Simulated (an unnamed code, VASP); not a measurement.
**ZnInGaO4 (amorphous InGaZnO4 at 5.90 g/cm^3): VASP beside the unnamed code**

Aim: how closely do two programs agree when they are given the same cell, functional and k mesh? Of the first pair: The cell is taken from a series of runs on this material, whose earlier steps may have relaxed, scaled, displaced or heated it; both programs get it as it stands.

Calculated with the unnamed code; plane waves, with VASP 6.6.1 beside it; PBE.

## 1. Set-up

The cell holds 84 atoms: 12 In, 12 Ga, 12 Zn and 48 O. Cell: a = 10.197 Å, b = 10.197 Å, c = 10.197 Å, α = 90.0°, β = 90.0°, γ = 90.0°. 84 atoms (12 In, 12 Ga, 12 Zn, 48 O) packed at random and pushed apart as soft spheres at 5.9 g/cm^3; MD (Langevin at fixed volume unless said) with the MACE-MP-0b2 small potential (Batatia et al., arXiv:2401.00096), steps of 2 fs: 0.7 ps at 2600 K, 2600 to 1560 K in 0.7 ps, 1560 to 300 K in 2 ps; then atoms relaxed.

## 2. VASP: single point, PBE, pair 1

With cell and atoms fixed, the geometry can't cause a difference; cores, projectors, grids and the points listed under the comparison can.

Lines of VASP's logs that name or quote its potential files are left out.

INCAR reads:

```
SYSTEM = ZnInGaO4
PREC = Accurate
ENCUT = 600
EDIFF = 1E-06
NELM = 120
ISMEAR = -1
SIGMA = 0.025
LREAL = Auto
ALGO = Normal
GGA = PE
NBANDS = 432
LORBIT = 11
LWAVE = .FALSE.
LCHARG = .FALSE.
ISIF = 2
LASPH = .TRUE.
GGA_COMPAT = .FALSE.
EFERMI = MIDGAP
NCORE = 2
```

POSCAR reads:

```
ZnInGaO4
1.0
   10.1968100000      0.0000000000      0.0000000000
    0.0000000000     10.1968100000      0.0000000000
    0.0000000000      0.0000000000     10.1968100000
In Ga Zn O
12 12 12 48
Direct
    0.2118600000      0.8967200000      0.2111500000
    0.6607600000      0.3956100000      0.3668400000
    0.3715400000      0.6743800000      0.9886700000
    0.1293200000      0.5478600000      0.2268700000
    0.7384400000      0.9004500000      0.9662400000
    0.8961400000      0.3311100000      0.8396800000
    0.3539200000      0.3174700000      0.4836200000
    0.4327400000      0.1219700000      0.9547000000
    0.7549600000      0.6215900000      0.6890600000
    0.7192400000      0.1644700000      0.1749400000
    0.4132900000      0.7018300000      0.4513000000
    0.5360500000      0.8706500000      0.7032200000
    0.0896700000      0.5552900000      0.8362600000
    0.6092000000      0.4019700000      0.9316400000
    0.7586700000      0.8552200000      0.4917800000
    0.2515700000      0.8559700000      0.8015300000
    0.4179600000      0.4242500000      0.1799800000
    0.9267700000      0.3472000000      0.4608300000
    0.8977600000      0.8300100000      0.1989900000
    0.5106900000      0.9288400000      0.1920400000
    0.5384400000      0.0705700000      0.4598400000
    0.0652700000      0.8386100000      0.5395200000
    0.6233200000      0.6363000000      0.1858100000
    0.2716400000      0.0314700000      0.5369000000
    0.6266700000      0.2832800000      0.6828600000
    0.8581700000      0.0465300000      0.6774400000
    0.2763300000      0.1816500000      0.2212400000
    0.8664500000      0.6156100000      0.3931100000
    0.1488800000      0.5442400000      0.5551300000
    0.0088900000      0.0837700000      0.0156400000
    0.4134400000      0.5305400000      0.7364300000
    0.1954900000      0.3554700000      0.9709100000
    0.0087800000      0.8168100000      0.9133100000
    0.8655900000      0.5381500000      0.0447800000
    0.1246800000      0.2425800000      0.6899900000
    0.0114700000      0.0913600000      0.3706000000
    0.7678100000      0.3373800000      0.0038300000
    0.7770300000      0.5409000000      0.2152100000
    0.1036400000      0.0919800000      0.1841800000
    0.5609200000      0.2598500000      0.5075200000
    0.8114400000      0.2307900000      0.6900900000
    0.8296000000      0.2560300000      0.3282700000
    0.9165900000      0.9662800000      0.5076200000
    0.6148800000      0.0502400000      0.0334700000
    0.2068300000      0.8293300000      0.9881400000
    0.0587300000      0.7545600000      0.2389200000
    0.1600400000      0.9451100000      0.6674600000
    0.0466300000      0.2254500000      0.5080100000
    0.0706700000      0.2286500000      0.8877200000
    0.9142200000      0.9861500000      0.8654400000
    0.3926600000      0.8152300000      0.2817200000
    0.3574800000      0.5118700000      0.5560700000
    0.3117500000      0.5815800000      0.1554500000
    0.5769600000      0.7848200000      0.0882300000
    0.3957900000      0.7253900000      0.7862000000
    0.3413000000      0.2849700000      0.0601800000
    0.8940300000      0.7249800000      0.5608700000
    0.6225700000      0.0181700000      0.3070700000
    0.6131100000      0.7271200000      0.5498900000
    0.6992300000      0.7953000000      0.7992600000
    0.6086000000      0.4865600000      0.7604600000
    0.8723900000      0.7472700000      0.0345600000
    0.2746100000      0.3734500000      0.2993900000
    0.5235600000      0.5558500000      0.3206700000
    0.0573000000      0.4910200000      0.0330200000
    0.7716700000      0.7799400000      0.3208300000
    0.3959200000      0.9790200000      0.8180300000
    0.7902600000      0.4655700000      0.5140200000
    0.1950800000      0.7107100000      0.4916400000
    0.2945800000      0.1914100000      0.6362600000
    0.4241000000      0.9245400000      0.5352300000
    0.8858000000      0.5396500000      0.8417400000
    0.0763700000      0.4344300000      0.6920000000
    0.5602600000      0.3023500000      0.2155400000
    0.6699600000      0.9986800000      0.5863000000
    0.0978600000      0.7245600000      0.7749500000
    0.5335100000      0.5246500000      0.0437900000
    0.2731100000      0.5087800000      0.8729000000
    0.1532000000      0.9594800000      0.4096500000
    0.8605100000      0.0006900000      0.1356700000
    0.5265300000      0.2651800000      0.8455900000
    0.0241000000      0.4961200000      0.3927300000
    0.3653300000      0.0206500000      0.1259200000
    0.3655100000      0.1271200000      0.3916500000
```

KPOINTS reads:

```
Automatic mesh
0
Gamma
1 1 1
0 0 0
```

Potentials, in the order of the species: In_d, Ga_d, Zn and O (PBE family, release 64).

Command:

```console
> mpirun -np 8 vasp_gam
```

Numbers of over 12 decimals in the logs are rounded to 6 here.

The program printed:

```text
[banner, memory and clock lines left out]
running    8 mpi-ranks, on    1 nodes
[...]
LDA part: xc-table for (Slater+PW92), standard interpolation
 POSCAR, INCAR and KPOINTS ok, starting setup
[...]
entering main loop
       N       E                     dE             d eps       ncg     rms          rms(c)
DAV:   1     0.198800159846E+05    0.19880E+05   -0.32703E+05   864   0.341E+03
DAV:   2     0.517400406168E+04   -0.14706E+05   -0.13949E+05   864   0.104E+03
DAV:   3     0.470165765978E+03   -0.47038E+04   -0.44673E+04  1000   0.418E+02
DAV:   4    -0.418404737161E+03   -0.88857E+03   -0.85455E+03  1000   0.183E+02
[...]
DAV:  21    -0.438101779455E+03    0.32620E-06   -0.11772E-05   960   0.158E-02    0.122E-02
DAV:  22    -0.438101779887E+03   -0.43184E-06   -0.14565E-05  1040   0.338E-02    0.150E-02
DAV:  23    -0.438101779090E+03    0.79718E-06   -0.31770E-06   656   0.144E-02
   1 F= -.43810178E+03 E0= -.43810178E+03  d E =-.122005E-05
```

Hardware: 8 MPI ranks of Intel Xeon Platinum 8259CL at 2.50GHz (Skylake/Cascade Lake), shared host.

Parts of OUTCAR (step 2):

```text
  FREE ENERGIE OF THE ION-ELECTRON SYSTEM (eV)
  ---------------------------------------------------
  free  energy   TOTEN  =      -438.1017790898 eV

  energy  without entropy=     -438.1017778698  energy(sigma->0) =     -438.10177848

[... 2 further parts left out ...]
[key lines of the parts left out:]
E-fermi :   3.6345
```

The run ends at a pressure of 1.49 GPa, with forces up to 0.093 eV/Å.

## 3. The unnamed code: single point, PBE, pair 1

The unnamed code runs on its default PAW (the set named soft_2) files.

The same cell, functional, mesh and smearing now go to the unnamed code, which takes its cutoff from its data sets.

input.yaml reads:

```yaml
crystal:
  lattice:
    - [10.19681, 0.0, 0.0]
    - [0.0, 10.19681, 0.0]
    - [0.0, 0.0, 10.19681]
  atoms:
    - { symbol: In, position: [0.21186, 0.89672, 0.21115] }
    - { symbol: In, position: [0.66076, 0.39561, 0.36684] }
    - { symbol: In, position: [0.37154, 0.67438, 0.98867] }
    - { symbol: In, position: [0.12932, 0.54786, 0.22687] }
    - { symbol: In, position: [0.73844, 0.90045, 0.96624] }
    - { symbol: In, position: [0.89614, 0.33111, 0.83968] }
    - { symbol: In, position: [0.35392, 0.31747, 0.48362] }
    - { symbol: In, position: [0.43274, 0.12197, 0.9547] }
    - { symbol: In, position: [0.75496, 0.62159, 0.68906] }
    - { symbol: In, position: [0.71924, 0.16447, 0.17494] }
    - { symbol: In, position: [0.41329, 0.70183, 0.4513] }
    - { symbol: In, position: [0.53605, 0.87065, 0.70322] }
    - { symbol: Ga, position: [0.08967, 0.55529, 0.83626] }
    - { symbol: Ga, position: [0.6092, 0.40197, 0.93164] }
    - { symbol: Ga, position: [0.75867, 0.85522, 0.49178] }
    - { symbol: Ga, position: [0.25157, 0.85597, 0.80153] }
    - { symbol: Ga, position: [0.41796, 0.42425, 0.17998] }
    - { symbol: Ga, position: [0.92677, 0.3472, 0.46083] }
    - { symbol: Ga, position: [0.89776, 0.83001, 0.19899] }
    - { symbol: Ga, position: [0.51069, 0.92884, 0.19204] }
    - { symbol: Ga, position: [0.53844, 0.07057, 0.45984] }
    - { symbol: Ga, position: [0.06527, 0.83861, 0.53952] }
    - { symbol: Ga, position: [0.62332, 0.6363, 0.18581] }
    - { symbol: Ga, position: [0.27164, 0.03147, 0.5369] }
    - { symbol: Zn, position: [0.62667, 0.28328, 0.68286] }
    - { symbol: Zn, position: [0.85817, 0.04653, 0.67744] }
    - { symbol: Zn, position: [0.27633, 0.18165, 0.22124] }
    - { symbol: Zn, position: [0.86645, 0.61561, 0.39311] }
    - { symbol: Zn, position: [0.14888, 0.54424, 0.55513] }
    - { symbol: Zn, position: [0.00889, 0.08377, 0.01564] }
    - { symbol: Zn, position: [0.41344, 0.53054, 0.73643] }
    - { symbol: Zn, position: [0.19549, 0.35547, 0.97091] }
    - { symbol: Zn, position: [0.00878, 0.81681, 0.91331] }
    - { symbol: Zn, position: [0.86559, 0.53815, 0.04478] }
    - { symbol: Zn, position: [0.12468, 0.24258, 0.68999] }
    - { symbol: Zn, position: [0.01147, 0.09136, 0.3706] }
    - { symbol: O, position: [0.76781, 0.33738, 0.00383] }
    - { symbol: O, position: [0.77703, 0.5409, 0.21521] }
    - { symbol: O, position: [0.10364, 0.09198, 0.18418] }
    - { symbol: O, position: [0.56092, 0.25985, 0.50752] }
    - { symbol: O, position: [0.81144, 0.23079, 0.69009] }
    - { symbol: O, position: [0.8296, 0.25603, 0.32827] }
    - { symbol: O, position: [0.91659, 0.96628, 0.50762] }
    - { symbol: O, position: [0.61488, 0.05024, 0.03347] }
    - { symbol: O, position: [0.20683, 0.82933, 0.98814] }
    - { symbol: O, position: [0.05873, 0.75456, 0.23892] }
    - { symbol: O, position: [0.16004, 0.94511, 0.66746] }
    - { symbol: O, position: [0.04663, 0.22545, 0.50801] }
    - { symbol: O, position: [0.07067, 0.22865, 0.88772] }
    - { symbol: O, position: [0.91422, 0.98615, 0.86544] }
    - { symbol: O, position: [0.39266, 0.81523, 0.28172] }
    - { symbol: O, position: [0.35748, 0.51187, 0.55607] }
    - { symbol: O, position: [0.31175, 0.58158, 0.15545] }
    - { symbol: O, position: [0.57696, 0.78482, 0.08823] }
    - { symbol: O, position: [0.39579, 0.72539, 0.7862] }
    - { symbol: O, position: [0.3413, 0.28497, 0.06018] }
    - { symbol: O, position: [0.89403, 0.72498, 0.56087] }
    - { symbol: O, position: [0.62257, 0.01817, 0.30707] }
    - { symbol: O, position: [0.61311, 0.72712, 0.54989] }
    - { symbol: O, position: [0.69923, 0.7953, 0.79926] }
    - { symbol: O, position: [0.6086, 0.48656, 0.76046] }
    - { symbol: O, position: [0.87239, 0.74727, 0.03456] }
    - { symbol: O, position: [0.27461, 0.37345, 0.29939] }
    - { symbol: O, position: [0.52356, 0.55585, 0.32067] }
    - { symbol: O, position: [0.0573, 0.49102, 0.03302] }
    - { symbol: O, position: [0.77167, 0.77994, 0.32083] }
    - { symbol: O, position: [0.39592, 0.97902, 0.81803] }
    - { symbol: O, position: [0.79026, 0.46557, 0.51402] }
    - { symbol: O, position: [0.19508, 0.71071, 0.49164] }
    - { symbol: O, position: [0.29458, 0.19141, 0.63626] }
    - { symbol: O, position: [0.4241, 0.92454, 0.53523] }
    - { symbol: O, position: [0.8858, 0.53965, 0.84174] }
    - { symbol: O, position: [0.07637, 0.43443, 0.692] }
    - { symbol: O, position: [0.56026, 0.30235, 0.21554] }
    - { symbol: O, position: [0.66996, 0.99868, 0.5863] }
    - { symbol: O, position: [0.09786, 0.72456, 0.77495] }
    - { symbol: O, position: [0.53351, 0.52465, 0.04379] }
    - { symbol: O, position: [0.27311, 0.50878, 0.8729] }
    - { symbol: O, position: [0.1532, 0.95948, 0.40965] }
    - { symbol: O, position: [0.86051, 0.00069, 0.13567] }
    - { symbol: O, position: [0.52653, 0.26518, 0.84559] }
    - { symbol: O, position: [0.0241, 0.49612, 0.39273] }
    - { symbol: O, position: [0.36533, 0.02065, 0.12592] }
    - { symbol: O, position: [0.36551, 0.12712, 0.39165] }
kpoints:
  mp_grid: { grid: [1, 1, 1] }
hamiltonian:
  xc: pbe
scf:
  occupations: { method: fermi_dirac, width: 0.025 }
output:
  forces: true
  stress: true
  populations: true
  dos:
    method: { smearing: { sigma: 0.08 } }
    de: 0.05
    projected: { site_lists: { Ga: [Ga], In: [In], O: [O], Zn: [Zn] } }
  eigenvalues: true
  write_density: true
  write_potential: true
  volumetric_format: npy
```

Command:

```console
> dft run input.yaml --threads 4 --pin off --max-ram 8192MiB --backend cpu --events-out ev --progress --plain --runs-dir out
```

The program printed:

```text
Engine: dft, aarch64-unknown-linux-gnu
Pseudopotentials: kind: paw
Pseudopotential: In, paw, valence charge 13, recommended cutoff 420 eV (normal), In.paw
Pseudopotential: Ga, paw, valence charge 13, recommended cutoff 420 eV (normal), Ga.paw
Pseudopotential: Zn, paw, valence charge 12, recommended cutoff 420 eV (normal), Zn.paw
Pseudopotential: O, paw, valence charge 6, recommended cutoff 420 eV (normal), O.paw
Functional definition: PBE
  parameter kappa = 0.804
  parameter beta = 0.066725
  exchange = pbe_x(kappa = kappa, mu = beta*pi^2/3)
  correlation = pbe_c(beta = beta)
Crystal: 84 atoms, lattice volume = 1060.213 Å³
Basis set: ecut = 420 eV, 20719 PW (Γ), exchange–correlation on 144×144×144 points (8 copies of the dense FFT grid, shifted against one another)
Bands: 456, of which v1, the nominal top of the filled ones, is band 372 counted from 1 (371 counted from 0)
Symmetry: 1 space group operations
Space group: P1 (ITA 1), of the structure as read, at distance tolerance 1.0e-4 Å
k-points: 1
Non-local potential: In, projectors of the file, l = 0: 2, l = 1: 2, l = 2: 2, l = 3: 2
Non-local potential: Ga, projectors of the file, l = 0: 2, l = 1: 2, l = 2: 3, l = 3: 1
Non-local potential: Zn, projectors of the file, l = 0: 2, l = 1: 2, l = 2: 3, l = 3: 1
Non-local potential: O, projectors of the file, l = 0: 2, l = 1: 2, l = 2: 1
PAW form: soft (Blöchl's): semilocal exchange-correlation on the pseudo side does not see the compensation charge
PAW one-centre angular grid: In, 590 points (default); XC on 64 Gauss nodes
PAW one-centre angular grid: Ga, 590 points (default); XC on 64 Gauss nodes
PAW one-centre angular grid: Zn, 590 points (default); XC on 64 Gauss nodes
PAW one-centre angular grid: O, 110 points (default); XC on 64 Gauss nodes
Initial density: superposition of atomic densities (neutral atoms: chi_scale 0, normalization atom), corrected by the library's trained network
Initial wavefunctions: pseudopotential atomic-orbital guess
Functional: x = pbe(κ = 0.804, μ = 0.219515), c = pbe(β = 0.066725)
SCF iter   1: F=—  HF=-179637.330374 eV  |F-HF|=—  |Δ(HF+E_count)|=         —  Δρ=2.66e-3  dr2=1.29e-1  ethr=1.77e-3  ⟨swp⟩=6.0  Hψ=1677  notcnv=0
preconditioner: auto → Resta (q_TF=auto, 2.572 Å⁻¹)  ε∞=5.3  [insulator: Δε(μ)=0.804 eV  Ē_g=15.060 eV  σ=0.025 eV  W_gap=1.00  n_scr=304 (ndim 8)  ℏωp=31.1 eV  f_vac=0.063  D(μ)=0.00/eV (n_scr^D=0)  ε∞_Penn≈5.3]
SCF iter   2: F=—  HF=-179637.318551 eV  |F-HF|=—  |Δ(HF+E_count)|=   1.18e-2  Δρ=1.44e-3  dr2=2.97e-2  ethr=1.73e-5  ⟨swp⟩=2.0  Hψ=864  notcnv=0  defer=77
SCF iter   3: F=—  HF=-179637.316418 eV  |F-HF|=—  |Δ(HF+E_count)|=   2.13e-3  Δρ=6.59e-4  dr2=9.78e-3  ethr=4.00e-6  ⟨swp⟩=2.0  Hψ=713  notcnv=0  defer=77
SCF iter   4: F=—  HF=-179637.315218 eV  |F-HF|=—  |Δ(HF+E_count)|=   1.20e-3  Δρ=2.52e-4  dr2=6.88e-4  ethr=1.31e-6  ⟨swp⟩=2.0  Hψ=708  notcnv=0  defer=77
SCF iter   5: F=—  HF=-179637.315283 eV  |F-HF|=—  |Δ(HF+E_count)|=   6.57e-5  Δρ=1.48e-4  dr2=2.18e-4  ethr=9.24e-8  ⟨swp⟩=2.0  Hψ=712  notcnv=0  defer=77
SCF iter   6: F=—  HF=-179637.315279 eV  |F-HF|=—  |Δ(HF+E_count)|=   4.12e-6  Δρ=4.09e-5  dr2=1.85e-5  ethr=2.93e-8  ⟨swp⟩=2.0  Hψ=708  notcnv=0  defer=77
SCF iter   7: F=—  HF=-179637.316754 eV  |F-HF|=—  |Δ(HF+E_count)|=   1.47e-3  Δρ=2.56e-5  dr2=6.48e-6  ethr=2.49e-9  ⟨swp⟩=2.0  Hψ=824  notcnv=0  defer=77
SCF iter   8: F=—  HF=-179637.316755 eV  |F-HF|=—  |Δ(HF+E_count)|=   1.37e-6  Δρ=8.45e-6  dr2=8.83e-7  ethr=8.71e-10  ⟨swp⟩=2.0  Hψ=747  notcnv=0  defer=77
SCF iter   9: F=—  HF=-179637.316756 eV  |F-HF|=—  |Δ(HF+E_count)|=   8.19e-7  Δρ=5.42e-6  dr2=2.94e-7  ethr=1.19e-10  ⟨swp⟩=2.0  Hψ=751  notcnv=0  defer=77
SCF iter  10: F=-179637.316756 eV  HF=-179637.316756 eV  |F-HF|=1.01e-8  |Δ(HF+E_count)|=   3.50e-8  Δρ=2.24e-6  dr2=5.79e-8  ethr=1.34e-11  ⟨swp⟩=14.0  Hψ=3485  notcnv=0
SCF 1 converged in 10 iterations: F = -179637.316756 eV  dr2 = 5.79e-8
  greatest PAW one-centre occupation: 0.998 electrons in one spin orbital (limit 2), on the Ga atom at site 23 (counted from 0), in its partial waves of l = 2
SCF converged after 10 iterations
Free energy (F): -179637.316756 eV
Harris-Foulkes:  -179637.316756 eV  (|F-HF|=1.01e-8)
Internal energy: -179637.316755 eV  (E = F + TS)
E sigma→0 (E₀):  -179637.316755 eV
Entropy (-TS):   -0.000001 eV (-0.000 meV/atom)
Fermi energy:    7.744827 eV
--- Per-component energies (eV) ---
  E_band       = -542.845700
  E_kinetic    = 14281.569356
  E_local      = -75350.915280  (includes V_loc(G=0)·N_el)
  E_nonlocal   = 19381.102031
  E_hartree    = 31758.703339
  E_xc         = -8537.449327
  E_vxc        = -6958.521188  (∫ρ·V_xc dr)
  E_paw        = -103468.304967  (= ΣΔE_a)
  E_vpaw       = -15413.585930  (= ΣTr[D̂ρ^β])
  E_aug_tail   = 0.110877  (compensation charges beyond the density's cutoff)
  E_ewald      = -57702.132783
[...]
atom  43  O     -0.00143724     0.00066664     0.00194519
  atom  44  O      0.00169313    -0.00603068     0.00290114
  atom  45  O     -0.00090326     0.00080117     0.00326663
  atom  46  O     -0.00275765     0.00443976     0.00466085
  atom  47  O     -0.00725515     0.00049337    -0.01041788
  atom  48  O     -0.00557360     0.00232202    -0.00850043
  atom  49  O     -0.00160989    -0.00648143     0.00667241
  atom  50  O      0.00528772    -0.00236287    -0.00415950
  atom  51  O      0.00217027     0.00028183    -0.00505900
  atom  52  O     -0.00354695     0.01125950    -0.00927300
  atom  53  O     -0.00769461    -0.00239406     0.01043052
  atom  54  O     -0.00075133     0.00577214     0.00452678
  atom  55  O     -0.00505082    -0.00437396     0.00508466
  atom  56  O     -0.00809714     0.00838938     0.01266060
  atom  57  O      0.00530341     0.00376735    -0.00720789
  atom  58  O      0.01156550     0.00049072    -0.00356316
  atom  59  O     -0.00304361    -0.00380405    -0.00202531
  atom  60  O      0.00568932     0.00806889    -0.00115802
  atom  61  O      0.00326059    -0.00357275    -0.00007593
  atom  62  O     -0.00131802    -0.00208925     0.00034612
  atom  63  O     -0.00434818     0.00051149    -0.00132286
  atom  64  O      0.00343648     0.00442484     0.01128553
  atom  65  O     -0.00085378     0.00079917     0.00982671
  atom  66  O      0.00620965     0.00073192     0.00907847
[...]
atom  77  O     -0.00911146    -0.00514810    -0.00095223
  atom  78  O      0.00242829     0.00549349     0.00800831
  atom  79  O     -0.00260555     0.00333778    -0.01062280
  atom  80  O     -0.00121351    -0.00036783     0.00781230
  atom  81  O     -0.00303361     0.00344080     0.01562943
  atom  82  O      0.00017189     0.00415394    -0.00817705
  atom  83  O      0.00243173    -0.00227678    -0.00039979
  atom  84  O     -0.00599201     0.00309024    -0.00905080
  max |Σ_I F_I| component: 4.70e-5 eV/Å
--- Stress (GPa, compression-positive) ---
        1.248892       0.671238       0.015632
        0.671238       1.171735       0.645563
        0.015632       0.645563       0.746471
  P = ⅓ Tr σ = 1.0557 GPa (10.557 kbar)
--- Band table (eV) ---
  k-point 0: bands = [... 368 lower, 7.2146, 7.2817, 7.3400, 7.3768, 8.1072, 10.5087, 10.6424, 10.7589, ... 80 higher]
--- Löwdin populations: 84 sites ---
  site symbol       q [e]
     0     In     11.8982
     1     In     11.8516
     2     In     11.8295
     3     In     11.8914
     4     In     11.8844
     5     In     11.9943
     6     In     11.9345
     7     In     11.8269
     8     In     11.8599
     9     In     11.8420
    10     In     11.8380
    11     In     11.8483
    12     Ga     12.2095
    13     Ga     12.1009
    14     Ga     12.0849
    15     Ga     12.0922
    16     Ga     12.0861
    17     Ga     12.1076
    18     Ga     12.1326
    19     Ga     12.0206
    20     Ga     12.0112
    21     Ga     12.0677
    22     Ga     12.0511
    23     Ga     12.0536
[...]
76      O      6.6583
    77      O      6.9251
    78      O      6.7787
    79      O      6.7940
    80      O      6.8373
    81      O      6.8674
    82      O      6.7860
    83      O      6.7908
  spilling = 0.004696 (of n_electrons = 744.000000)
```

Elapsed: 24 s, on 4 threads of Arm Neoverse V2, shared host; peak memory 1.7 GiB.

(Part 1 of 3 ends here.)

[Lines on the potential files, build, host, timing and source positions are cut from VASP's logs without a mark.]

[Logs are printed without paths, hosts, clocks, repeated set-up lines and the standing remarks that a program may print on its own settings, such as how far it seeks lower states.]

[Hosts, paths, dates, database ids (printed as entryN), source tags and the programs' standing remarks are cut or masked in the printed files.]

[VASP runs that did not converge can be left out without a line of their own.]
